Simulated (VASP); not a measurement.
# CeNiAsO (P4/nmm) in VASP: single point with r2SCAN

Aim: the single point of CeNiAsO with r2SCAN.

All numbers are computed with VASP 6.6.1; they aren't measurements. Logs are shortened: lines on timing, memory, paths and dates and some standing lists are left out, and cuts for length are marked.

**1. The cell of the first run**

The structure is tetragonal, space group P4/nmm (No. 129). Conventional cell: a = 3.993 Å, b = 3.993 Å, c = 7.992 Å, α = 90.00°, β = 90.00°, γ = 90.00°. Within 3.1 Å of Ce (site symmetry 4mm) lie 4 O at 2.34 Å. Within 3.1 Å of Ni (site symmetry -4m2) lie 4 As at 2.33 Å and 4 Ni at 2.82 Å. As (site symmetry 4mm) has 4 Ni at 2.33 Å within 3.1 Å. O (site symmetry -4m2) has 4 Ce at 2.34 Å and 4 O at 2.82 Å within 3.1 Å.

**2. Single point, r2SCAN, collinear spin, antiferromagnetic start**

Input file POSCAR:

```
CeNiAsO
1.0
    3.9928366910      0.0000000000      0.0000000000
    0.0000000000      3.9928362688      0.0000000000
    0.0000000000      0.0000000000      7.9920933005
Ce Ni As O
2 2 2 2
Direct
    0.0000000000      0.5000000000      0.8472383974
    0.5000000000      0.0000000000      0.1527606422
    0.0000000000      0.0000000000      0.5000006137
    0.5000000000      0.5000000000      0.5000003859
    0.0000000000      0.5000000000      0.3507047361
    0.5000000000      0.0000000000      0.6492962458
    0.0000000000      0.0000000000     -0.0000004718
    0.5000000000      0.5000000000     -0.0000005493
```

Input file INCAR.step1:

```
  PREC = Accurate
  ENCUT = 520
  ISMEAR = 0
  SIGMA = 0.1
  LREAL = F
  LASPH = T
  NELM = 150
  ISPIN = 2
  MAGMOM = 1 -1 2 -2 0 0 0 0
  LMAXMIX = 6
  NBANDS = 47
  GGA = PE
  ALGO = Normal
  EDIFF = 1E-4
  LWAVE = T
  LCHARG = F
  KPAR = 4
```

Input file INCAR.step2:

```
  PREC = Accurate
  ENCUT = 520
  EDIFF = 1E-6
  ISMEAR = 0
  SIGMA = 0.1
  LREAL = F
  LASPH = T
  NELM = 150
  ALGO = Normal
  ISIF = 2
  LWAVE = F
  LCHARG = F
  ISPIN = 2
  MAGMOM = 1 -1 2 -2 0 0 0 0
  LORBIT = 11
  LMAXMIX = 6
  METAGGA = R2SCAN
  LMIXTAU = T
  NBANDS = 47
  ISTART = 1
  KPAR = 4
```

Input file KPOINTS:

```
Automatic mesh
0
Gamma
  8 8 4
```

Potentials or basis: VASP PAW PBE potentials, release 64 (Ce, Ni, As, O).

Started as:

```bash
cat potpaw_PBE.64/Ce/POTCAR potpaw_PBE.64/Ni/POTCAR potpaw_PBE.64/As/POTCAR potpaw_PBE.64/O/POTCAR > POTCAR
cp INCAR.step1 INCAR
mpirun -np 4 vasp_std > vasp.out
cp INCAR.step2 INCAR
mpirun -np 4 vasp_std > vasp.out
```

OUTCAR:

```text
PREC = Accurate
   ENCUT = 520
   EDIFF = 1E-6
   ISMEAR = 0
   LREAL = F
   LASPH = T
   NELM = 150
   ISIF = 2
   ISPIN = 2
   LORBIT = 11
   METAGGA = R2SCAN
   ISTART = 1

 ion  position               nearest neighbor table
   1  0.000  0.500  0.847-   8 2.34   8 2.34   7 2.34   7 2.34
   2  0.500  0.000  0.153-   7 2.34   7 2.34   8 2.34   8 2.34
   3  0.000  0.000  0.500-   6 2.33   6 2.33   5 2.33   5 2.33   4 2.82   4 2.82   4 2.82   4 2.82

   4  0.500  0.500  0.500-   5 2.33   5 2.33   6 2.33   6 2.33   3 2.82   3 2.82   3 2.82   3 2.82

   5  0.000  0.500  0.351-   4 2.33   4 2.33   3 2.33   3 2.33
   6  0.500  0.000  0.649-   3 2.33   3 2.33   4 2.33   4 2.33
   7  0.000  0.000  1.000-   1 2.34   1 2.34   2 2.34   2 2.34
   8  0.500  0.500  1.000-   1 2.34   1 2.34   2 2.34   2 2.34

  LATTYP: Found a simple tetragonal cell.
 ALAT       =     3.9928366910
 C/A-ratio  =     2.0016078590

  Lattice vectors:

 A1 = (   3.9928366910,   0.0000000000,   0.0000000000)
 A2 = (   0.0000000000,   3.9928362688,   0.0000000000)
 A3 = (   0.0000000000,   0.0000000000,   7.9920933005)

Analysis of symmetry for initial positions (statically):
=====================================================================
 Subroutine PRICEL returns:
 Original cell was already a primitive cell.

 Routine SETGRP: Setting up the symmetry group for a
 simple tetragonal supercell.

 Subroutine GETGRP returns: Found 16 space group operations
 (whereof  8 operations were pure point group operations)
 out of a pool of 16 trial point group operations.

The static configuration has the point symmetry D_2d.
 The point group associated with its full space group is D_4h.

Analysis of symmetry for dynamics (positions and initial velocities):
=====================================================================
 Subroutine PRICEL returns:
 Original cell was already a primitive cell.

 Routine SETGRP: Setting up the symmetry group for a
 simple tetragonal supercell.

 Subroutine GETGRP returns: Found 16 space group operations
 (whereof  8 operations were pure point group operations)
 out of a pool of 16 trial point group operations.

The dynamic configuration has the point symmetry D_2d.
 The point group associated with its full space group is D_4h.

Analysis of structural, dynamic, and magnetic symmetry:
=====================================================================
 Subroutine PRICEL returns:
 Original cell was already a primitive cell.

 Routine SETGRP: Setting up the symmetry group for a
 simple tetragonal supercell.

 Subroutine GETGRP returns: Found  8 space group operations
 (whereof  4 operations were pure point group operations)
 out of a pool of 16 trial point group operations.

The overall configuration has the point symmetry C_2v.
 The point group associated with its full space group is D_2h.

 Subroutine INISYM returns: Found  8 space group operations
 (whereof  4 operations are pure point group operations),
 and found     1 'primitive' translations

----------------------------------------------------------------------------------------

                                     Primitive cell

  volume of cell :     127.4159

  direct lattice vectors                    reciprocal lattice vectors
     3.992836691  0.000000000  0.000000000     0.250448510  0.000000000  0.000000000
     0.000000000  3.992836269  0.000000000     0.000000000  0.250448536  0.000000000
     0.000000000  0.000000000  7.992093300     0.000000000  0.000000000  0.125123664

  length of vectors
     3.992836691  3.992836269  7.992093300     0.250448510  0.250448536  0.125123664

  position of ions in fractional coordinates (direct lattice)
     0.000000000  0.500000000  0.847238397
     0.500000000  0.000000000  0.152760642
     0.000000000  0.000000000  0.500000614
     0.500000000  0.500000000  0.500000386
     0.000000000  0.500000000  0.350704736
     0.500000000  0.000000000  0.649296246
     0.000000000  0.000000000  0.999999528
     0.500000000  0.500000000  0.999999451

  ion indices of the primitive-cell ions
   primitive index   ion index
                 1           1
                 2           2
                 3           3
                 4           4
                 5           5
                 6           6
                 7           7
                 8           8

----------------------------------------------------------------------------------------

 KPOINTS: Automatic mesh

Automatic generation of k-mesh.
 Grid dimensions read from file:
 generate k-points for:    8    8    4

 Generating k-lattice:

  Cartesian coordinates                     Fractional coordinates (reciprocal lattice)
     0.031306064  0.000000000  0.000000000     0.125000000  0.000000000  0.000000000
     0.000000000  0.031306067  0.000000000     0.000000000  0.125000000  0.000000000
     0.000000000  0.000000000  0.031280916     0.000000000  0.000000000  0.250000000

  Length of vectors
     0.031306064  0.031306067  0.031280916

  Shift w.r.t. Gamma in fractional coordinates (k-lattice)
     0.000000000  0.000000000  0.000000000

 Subroutine IBZKPT returns following result:
 ===========================================

 Found     75 irreducible k-points:

 Following reciprocal coordinates:
            Coordinates               Weight
  0.000000  0.000000  0.000000      1.000000
  0.125000  0.000000  0.000000      2.000000
  0.000000  0.125000  0.000000      2.000000
  0.250000  0.000000  0.000000      2.000000
  0.000000  0.250000  0.000000      2.000000
  0.375000  0.000000  0.000000      2.000000
[... 16 lines left out ...]
  0.500000  0.375000  0.000000      2.000000
 -0.375000  0.500000  0.000000      2.000000
 [... further k-points ...]
   k-points           NKPTS =     75   k-points in BZ     NKDIM =     75   number of bands    NBANDS=     47
   number of dos      NEDOS =    301   number of ions     NIONS =      8
   total plane-waves  NPLWV =  54000
   dimension x,y,z NGX =    30 NGY =   30 NGZ =   60
   dimension x,y,z NGXF=    60 NGYF=   60 NGZF=  120
   ions per type =               2   2   2   2
   NGX,Y,Z   is equivalent  to a cutoff of  12.49, 12.49, 12.48 a.u.
   NGXF,Y,Z  is equivalent  to a cutoff of  24.98, 24.98, 24.96 a.u.
 SYSTEM =  unknown system
   PREC   = accura    normal or accurate (medium, high low for compatibility)
   ISTART =      1    job   : 0-new  1-cont  2-samecut
   ICHARG =      0    charge: 1-file 2-atom 10-const
   ISPIN  =      2    spin polarized calculation?
   LNONCOLLINEAR =      F non collinear calculations
   LSORBIT =      F    spin-orbit coupling
   LASPH  =      T    aspherical Exc in radial PAW
   ENCUT  =  520.0 eV  38.22 Ry    6.18 a.u.   7.42  7.42 14.86*2*pi/ulx,y,z
   NELM   =    150;   NELMIN=  2; NELMDL=  0     # of ELM steps
   EDIFF  = 0.1E-05   stopping-criterion for ELM
   LREAL  =      F    real-space projection
   EDIFFG = 0.1E-04   stopping-criterion for IOM
   NSW    =      0    number of steps for IOM
   IBRION =     -1    ionic relax: 0-MD 1-quasi-New 2-CG
   NFREE  =      0    steps in history (QN), initial steepest desc. (CG)
   ISIF   =      2    stress and relaxation
   ISYM   =      2    0-nonsym 1-usesym 2-fastsym
   POTIM  = 0.5000    time-step for ionic-motion
   TEBEG  =    0.0;   TEEND  =   0.0 temperature during run
   PSTRESS=    0.0 pullay stress
   NELECT =      66.0000    total number of electrons
   NUPDOWN=      -1.0000    fix difference up-down
   EMIN   =  10.00;   EMAX   =-10.00  energy-range for DOS
   EFERMI =   0.00;   METHOD = LEGACY
   ISMEAR =     0;   SIGMA  =   0.10  broadening in eV -4-tet -1-fermi 0-gaus
   EFERMI_NEDOS =   21; number of points for ismear=-14 and -15
   IALGO  =     38    algorithm
   IMIX   =      4    mixing-type and parameters
     AMIX     =   0.40;   BMIX     =  1.00
     AMIX_MAG =   1.60;   BMIX_MAG =  1.00
  volume/ion in A,a.u.               =      15.93       107.48
  Fermi-wavevector in a.u.,A,eV,Ry     =   1.314765  2.484546 23.519142  1.728608
  Thomas-Fermi vector in A             =   2.444995
   LORBIT       =     11    0 simple, 1 ext, 2 COOP (PROOUT), +10 PAW based schemes
   METAGGA = R2SCAN    functional components
   LHFCALC =     F    Hartree Fock is set to
   AEXX    =    0.0000 exact exchange contribution
   IVDW    =     0    specifies the selected vdW correction
   LEPSILON=     F    determine dielectric tensor
   LRPA    =     F    only Hartree local field effects (RPA)
 spin polarized calculation
 Gauss-broadening in eV      SIGMA  =   0.10
  energy-cutoff  :      520.00
  volume of cell :      127.42
 maximum number of plane-waves:      3494
 NGX is ok and might be reduce to    30
   NGX = 15   NGY = 15   NGZ = 29

 number of electron      65.9999930 magnetization      -0.0000000

 Free energy of the ion-electron system (eV)
  ---------------------------------------------------
  ext. energy  EPLUGINS =         0.00000000
  ---------------------------------------------------
  free energy    TOTEN  =      -143.32021601 eV

  energy without entropy =     -143.27601877  energy(sigma->0) =     -143.29811739

 E-fermi :   8.0228     XC(G=0): -12.0282

 val. band max:        8.0183844340   @ k =   0.3750   0.0000   0.5000
 cond. band min:       8.0242126339   @ k =   0.5000   0.0000   0.0000
 fundamental gap:      0.0058281999
 Fermi energy:         8.0228387235

 spin component 1

 k-point     1 :       0.0000    0.0000    0.0000
  band No.  band energies     occupation
      1     -28.1416      1.00000
      2     -27.9471      1.00000
      3     -13.6561      1.00000
      4     -12.0935      1.00000
      5     -10.5329      1.00000
      6     -10.5329      1.00000
[... 37 lines left out ...]
     44       8.7431      0.00000
     45       8.7432      0.00000
[... 1063 lines left out ...]
      5     -10.5327      1.00000
      6     -10.5321      1.00000
[... 37 lines left out ...]
     44       8.7720      0.00000
     45       8.8082      0.00000

 [... further k-points ...]

 spin component 2

 k-point     1 :       0.0000    0.0000    0.0000
  band No.  band energies     occupation
      1     -28.1416      1.00000
      2     -27.9471      1.00000
      3     -13.6561      1.00000
      4     -12.0935      1.00000
      5     -10.5329      1.00000
      6     -10.5329      1.00000
[... 37 lines left out ...]
     44       8.7431      0.00000
     45       8.7432      0.00000
[... 1063 lines left out ...]
      5     -10.5330      1.00000
      6     -10.5317      1.00000
[... 37 lines left out ...]
     44       8.7716      0.00000
     45       8.8080      0.00000

 [... further k-points ...]

 [bands above 45 left out]

------------------------ aborting loop because EDIFF is reached ----------------------------------------

  FORCE on cell =-STRESS in cart. coord.  units (eV):
  Direction    XX          YY          ZZ          XY          YZ          ZX
  --------------------------------------------------------------------------------------
  -------------------------------------------------------------------------------------
  Total       -0.9831192     -0.9838188     -0.8897380      0.0000000      0.0000000      0.0000000
  in kB      -12.3621258    -12.3709231    -11.1879139      0.0000000      0.0000000      0.0000000
  external PRESSURE =     -11.9736543 kB  Pullay stress =       0.0000000 kB

 VOLUME and BASIS-vectors are now :
 -----------------------------------------------------------------------------
  energy-cutoff  :      520.00
  volume of cell :      127.42
      direct lattice vectors                 reciprocal lattice vectors
     3.992836691  0.000000000  0.000000000     0.250448510  0.000000000  0.000000000
     0.000000000  3.992836269  0.000000000     0.000000000  0.250448536  0.000000000
     0.000000000  0.000000000  7.992093300     0.000000000  0.000000000  0.125123664

 POSITION                                       TOTAL-FORCE (eV/Angst)
 -----------------------------------------------------------------------------------
      0.00000      1.99642      6.77121         0.000000      0.000000     -0.091062
      1.99642      0.00000      1.22088         0.000000      0.000000      0.091062
      0.00000      0.00000      3.99605         0.000000      0.000000     -0.000051
      1.99642      1.99642      3.99605         0.000000      0.000000      0.000051
      0.00000      1.99642      2.80286         0.000000      0.000000     -0.135332
      1.99642      0.00000      5.18924         0.000000      0.000000      0.135332
      0.00000      0.00000      7.99209         0.000000      0.000000     -0.000005
      1.99642      1.99642      7.99209         0.000000      0.000000      0.000005
 -----------------------------------------------------------------------------------
    total drift:                                0.000000      0.000000      0.017655

  FREE ENERGIE OF THE ION-ELECTRON SYSTEM (eV)
  ---------------------------------------------------
  free  energy   TOTEN  =      -143.3202160121 eV

  energy  without entropy=     -143.2760187723  energy(sigma->0) =     -143.29811739

 total charge

# of ion       s       p       d       f       tot
--------------------------------------------------
    1        2.081   5.793   0.764   1.031   9.669
    2        2.081   5.793   0.764   1.031   9.669
    3        0.463   0.533   8.476   0.000   9.472
    4        0.463   0.533   8.476   0.000   9.472
    5        1.202   1.616   0.077   0.000   2.896
    6        1.202   1.616   0.077   0.000   2.896
    7        1.576   3.486   0.000   0.000   5.063
    8        1.576   3.486   0.000   0.000   5.063
--------------------------------------------------
tot         10.647  22.857  18.633   2.062  54.199

 magnetization (x)

# of ion       s       p       d       f       tot
--------------------------------------------------
    1        0.000  -0.000   0.000   0.000   0.000
    2       -0.000   0.000  -0.000  -0.000  -0.000
    3       -0.000  -0.000   0.001   0.000   0.001
    4        0.000   0.000  -0.001   0.000  -0.001
    5        0.000   0.000  -0.000   0.000   0.000
    6       -0.000  -0.000   0.000   0.000  -0.000
    7       -0.000  -0.000   0.000   0.000  -0.000
    8        0.000   0.000   0.000   0.000   0.000
--------------------------------------------------
tot          0.000   0.000   0.000   0.000   0.000
```

It took 16 min on 4 MPI ranks of Intel Xeon 6975P-C (Granite Rapids), shared host; peak memory 0.82 GiB.

Results:

| Item | Value |
| --- | --- |
| Free energy | -143.3202 eV |
| Pressure | -1.2 GPa |
| Largest force | 0.135 eV/Å |
| Band gap on the k mesh | zero (filled and empty bands overlap) |
| Net moment | 0.00 μB per cell |
| Valence electrons inside the program's atomic spheres | Ce 9.67; Ni 9.47; As 2.90; O 5.06 |

Forces in eV/Å, atoms in the order of the input:
```
Ce   0.000  0.000 -0.091
Ce   0.000  0.000  0.091
Ni   0.000  0.000  0.000
Ni   0.000  0.000  0.000
As   0.000  0.000 -0.135
As   0.000  0.000  0.135
O    0.000  0.000  0.000
O    0.000  0.000  0.000
```

Stress tensor (GPa, compression positive):
```
-1.24  0.00  0.00
 0.00 -1.24  0.00
 0.00  0.00 -1.12
```

Levels at points of the mesh, in eV from the Fermi level:
Spin up:
```
           k point  band 30  band 31  band 32  band 33  band 34  band 35  band 36  band 37
(0.00, 0.00, 0.00)    -1.20    -0.91     0.08     0.20     0.22     0.32     0.33     0.33
(0.50, 0.00, 0.00)    -1.70    -0.25    -0.25     0.00     0.00     0.35     0.35     0.44
(0.00, 0.50, 0.00)    -1.70    -0.25    -0.25     0.00     0.00     0.35     0.35     0.44
(0.50, 0.50, 0.00)    -1.63    -1.56    -1.56    -0.67    -0.67     0.35     0.35     0.35
(0.00, 0.00, 0.50)    -1.15    -0.91     0.02     0.07     0.22     0.25     0.25     0.32
(0.50, 0.00, 0.50)    -1.75    -0.16    -0.16     0.04     0.04     0.31     0.31     0.42
(0.00, 0.50, 0.50)    -1.75    -0.16    -0.16     0.04     0.04     0.31     0.31     0.42
(0.50, 0.50, 0.50)    -1.63    -1.57    -1.57    -0.67    -0.67     0.33     0.33     0.35
```
Spin down:
| k point | band 30 | band 31 | band 32 | band 33 | band 34 | band 35 | band 36 | band 37 |
| --- | --- | --- | --- | --- | --- | --- | --- | --- |
| (0.00, 0.00, 0.00) | -1.20 | -0.91 | 0.08 | 0.20 | 0.22 | 0.32 | 0.33 | 0.33 |
| (0.50, 0.00, 0.00) | -1.70 | -0.25 | -0.25 | 0.00 | 0.00 | 0.35 | 0.35 | 0.44 |
| (0.00, 0.50, 0.00) | -1.70 | -0.25 | -0.25 | 0.00 | 0.00 | 0.35 | 0.35 | 0.44 |
| (0.50, 0.50, 0.00) | -1.63 | -1.56 | -1.56 | -0.67 | -0.67 | 0.35 | 0.35 | 0.35 |
| (0.00, 0.00, 0.50) | -1.15 | -0.91 | 0.02 | 0.07 | 0.22 | 0.25 | 0.25 | 0.32 |
| (0.50, 0.00, 0.50) | -1.75 | -0.16 | -0.16 | 0.04 | 0.04 | 0.31 | 0.31 | 0.42 |
| (0.00, 0.50, 0.50) | -1.75 | -0.16 | -0.16 | 0.04 | 0.04 | 0.31 | 0.31 | 0.42 |
| (0.50, 0.50, 0.50) | -1.63 | -1.57 | -1.57 | -0.67 | -0.67 | 0.33 | 0.33 | 0.35 |

Caveat: the magnetic or orbital state may not be the lowest; the moments typed at the start vanished in this run; the PAW data sets were made with another functional, which shifts forces and pressure a little; spin-orbit coupling is left out, which moves the levels of the heavy elements; semilocal functionals describe open f shells poorly, which spoils levels, moments and volumes. With open d or f shells a metallic result of r2SCAN can be an artefact of self-interaction; +U or a hybrid may open a gap.
